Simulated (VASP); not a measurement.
# Zr2Se3S3 in VASP: a series of runs, part 2 of 2

VASP 6.6.1. The steps go on from the part before.

**4. Single point, r2SCAN+rVV10**

This run uses another cell than the first one, of 22.94 Å³/atom.

File POSCAR:

```
Zr2Se3S3
1.0
    5.3489389026      0.0000000000     -0.0688163863
    0.0000000000      3.7095774597      0.0000000000
   -1.1499990633      0.0000000000      9.2620133752
Zr Se S
2 3 3
Direct
    0.7131288910      0.5000000000      0.3405911334
    0.2869322346      0.0000000000      0.6622168549
    0.4620902984      0.0000000000      0.1575745013
    0.2369035513      0.5000000000      0.4448232931
    0.7623560037      0.0000000000      0.5584994249
    0.1352392515      0.5000000000      0.8292622070
    0.8809230881      0.0000000000      0.1815723618
    0.5224266813      0.5000000000      0.8254612236
```

File INCAR.step1:

```
SYSTEM = Zr2Se3S3
PREC     = Accurate       ! precision mode
ENCUT    = 550            ! plane-wave cutoff, eV
ISMEAR   = -1             ! smearing method
SIGMA    = 0.03           ! smearing width, eV
LREAL    = .FALSE.        ! projectors in reciprocal space
LASPH    = .TRUE.         ! aspherical terms in the spheres
NELM     = 120            ! most SCF steps
NBANDS   = 40             ! bands
GGA      = PE             ! functional
ALGO     = Normal         ! electronic algorithm
EDIFF    = 1E-5           ! SCF threshold, eV
LWAVE    = .TRUE.         ! write WAVECAR
LCHARG   = .FALSE.        ! write CHGCAR
GGA_COMPAT= .FALSE.
```

File INCAR.step2:

```
SYSTEM = Zr2Se3S3
PREC     = Accurate       ! precision mode
ENCUT    = 550            ! plane-wave cutoff, eV
EDIFF    = 1E-6           ! SCF threshold, eV
ISMEAR   = -1             ! smearing method
SIGMA    = 0.03           ! smearing width, eV
LREAL    = .FALSE.        ! projectors in reciprocal space
LASPH    = .TRUE.         ! aspherical terms in the spheres
NELM     = 120            ! most SCF steps
ALGO     = Normal         ! electronic algorithm
ISIF     = 2              ! what is computed and relaxed
LWAVE    = .FALSE.        ! write WAVECAR
LCHARG   = .FALSE.        ! write CHGCAR
METAGGA  = R2SCAN         ! meta-GGA
LMIXTAU  = .TRUE.       
LUSE_VDW = .TRUE.       
IVDW_NL  = 2            
BPARAM   = 11.95        
CPARAM   = 0.0093       
NBANDS   = 40             ! bands
ISTART   = 1            
GGA_COMPAT= .FALSE.
```

File KPOINTS:

```
Automatic mesh
0
G
  4 6 4
  0 0 0
```

Potentials or basis: VASP PAW PBE potentials, release 64 (Zr_sv, Se, S).

The run is started by

```bash
cat potpaw_PBE.64/Zr_sv/POTCAR potpaw_PBE.64/Se/POTCAR potpaw_PBE.64/S/POTCAR > POTCAR
cp INCAR.step1 INCAR
mpirun -np 1 vasp_std > vasp.out
cp INCAR.step2 INCAR
mpirun -np 1 vasp_std > vasp.out
```

OUTCAR:

```text
SYSTEM = Zr2Se3S3
   PREC = Accurate
   ENCUT = 550
   EDIFF = 1E-6
   ISMEAR = -1
   LREAL = .FALSE.
   LASPH = .TRUE.
   NELM = 120
   ISIF = 2
   METAGGA = R2SCAN
   IVDW_NL = 2
   BPARAM = 11.95
   ISTART = 1

 ion  position               nearest neighbor table
   1  0.713  0.500  0.341-   7 2.61   7 2.61   5 2.74   5 2.74   3 2.75   3 2.75   4 2.84   4 2.85

   2  0.287  0.000  0.662-   8 2.61   8 2.61   6 2.62   6 2.62   4 2.74   4 2.74   5 2.84   5 2.84

   3  0.462  0.000  0.158-   7 2.22   1 2.75   1 2.75
[... 1253 lines left out ...]
  Total       -0.1643895      0.1433106      0.1347467      0.0000000      0.0000000      0.0062106
  in kB       -1.4354286      1.2513703      1.1765912      0.0000000      0.0000000      0.0542300
  external PRESSURE =       0.3308443 kB  Pullay stress =       0.0000000 kB

 VOLUME and BASIS-vectors are now :
 -----------------------------------------------------------------------------
  energy-cutoff  :      550.00
  volume of cell :      183.49
      direct lattice vectors                 reciprocal lattice vectors
     5.348938903  0.000000000 -0.068816386     0.187252086  0.000000000  0.023249775
     0.000000000  3.709577460  0.000000000     0.000000000  0.269572481  0.000000000
    -1.149999063  0.000000000  9.262013375     0.001391275  0.000000000  0.108140630

 POSITION                                       TOTAL-FORCE (eV/Angst)
 -----------------------------------------------------------------------------------
      3.42280      1.85479      3.10548         0.002289      0.000000     -0.006606
      0.77323      0.00000      6.11372        -0.000192      0.000000      0.018807
      2.29048      0.00000      1.42766         0.025915      0.000000     -0.007320
      0.75564      1.85479      4.10366        -0.000909      0.000000     -0.007642
      3.43552      0.00000      5.12037         0.001496      0.000000      0.007148
     -0.23026      1.85479      7.67133         0.112866      0.000000      0.001952
      4.50320      0.00000      1.62110        -0.028743      0.000000     -0.014430
      1.84515      1.85479      7.60948        -0.112723      0.000000      0.008092
 -----------------------------------------------------------------------------------
    total drift:                               -0.000446     -0.000000      0.000179

  FREE ENERGIE OF THE ION-ELECTRON SYSTEM (eV)
  ---------------------------------------------------
  free  energy   TOTEN  =      -121.6309545601 eV

  energy  without entropy=     -121.6309545443  energy(sigma->0) =     -121.63095455
```

Wall time 34 min (1 thread of Oxide Virtual Turin-like, shared host); peak memory 0.76 GiB.

Results:

| Quantity | Value |
| --- | --- |
| Free energy | -121.6310 eV |
| Pressure | 0.0 GPa |
| Largest force | 0.113 eV/Å |
| Band gap on the k mesh | 0.88 eV (least direct gap 0.95 eV) |

Forces in eV/Å, atoms in the order of the input:
```
Zr   0.002  0.000 -0.007
Zr   0.000  0.000  0.019
Se   0.026  0.000 -0.007
Se  -0.001  0.000 -0.008
Se   0.001  0.000  0.007
S    0.113  0.000  0.002
S   -0.029  0.000 -0.014
S   -0.113  0.000  0.008
```

Stress tensor (GPa, compression positive):
```
-0.14  0.00  0.01
 0.00  0.13  0.00
 0.01  0.00  0.12
```

Levels at points of the mesh, in eV from the valence-band top:
```tsv
k point	band 27	band 28	band 29	band 30	band 31	band 32	band 33	band 34
(0.00, 0.00, 0.00)	-0.90	-0.88	-0.27	0.00	0.99	1.38	2.98	3.23
(0.50, 0.00, 0.00)	-0.98	-0.71	-0.64	-0.45	1.01	1.29	1.42	1.57
(0.00, 0.50, 0.00)	-1.95	-1.94	-1.48	-1.35	2.72	2.74	3.05	3.19
(0.50, 0.50, 0.00)	-1.98	-1.96	-1.50	-1.39	1.22	1.58	2.88	2.95
(0.00, 0.00, 0.50)	-0.94	-0.87	-0.28	-0.07	0.88	1.48	2.90	3.20
(0.50, 0.00, 0.50)	-1.37	-1.07	-0.70	-0.55	0.95	1.35	1.46	1.60
(0.00, 0.50, 0.50)	-2.04	-2.03	-1.47	-1.37	2.73	2.75	3.05	3.19
(0.50, 0.50, 0.50)	-1.93	-1.90	-1.52	-1.47	1.23	1.60	2.95	2.99
```

Caveat: the PAW data sets were made with another functional, which shifts forces and pressure a little. A k mesh can miss the band edges.

**5. The runs side by side**

| level | cell | k mesh | cutoff (eV) | smearing | gap on the mesh (eV) | pressure (GPa) | largest force (eV/Å) |
| --- | --- | --- | --- | --- | --- | --- | --- |
| PBEsol | a = 5.278, b = 3.674, c = 9.438 Å, angles 90.0, 97.6, 90.0°, 8 atoms, atomic positions A | 4 × 6 × 2 | 500 | fermi-dirac 0.03 eV | 0.35 | 0.0 | 0.10 |
| PBEsol | a = 5.278, b = 3.673, c = 9.444 Å, angles 90.0, 97.7, 90.0°, 8 atoms, atomic positions B | 4 × 6 × 2 | 500 | fermi-dirac 0.05 eV | 0.35 | 0.1 | 0.10 |
| r2SCAN+rVV10 | a = 5.349, b = 3.710, c = 9.333 Å, angles 90.0, 97.8, 90.0°, 8 atoms, atomic positions C | 4 × 6 × 4 | 550 | fermi-dirac 0.03 eV | 0.88 | 0.0 | 0.11 |

Alike in all rows: task single point; potentials or basis VASP PAW PBE potentials, release 64 (Zr_sv, Se, S); no spin polarisation.

Caveats: the PAW data sets were made with another functional, which shifts forces and pressure a little; semilocal functionals underestimate gaps, and a narrow one can read as zero (at least some runs); this functional lacks dispersion, which binds layers or chains, so the pressure and a relaxed spacing across them are unreliable (at least some runs).

Total energies depend on the potentials used, so only differences within one code and one set of settings carry meaning.
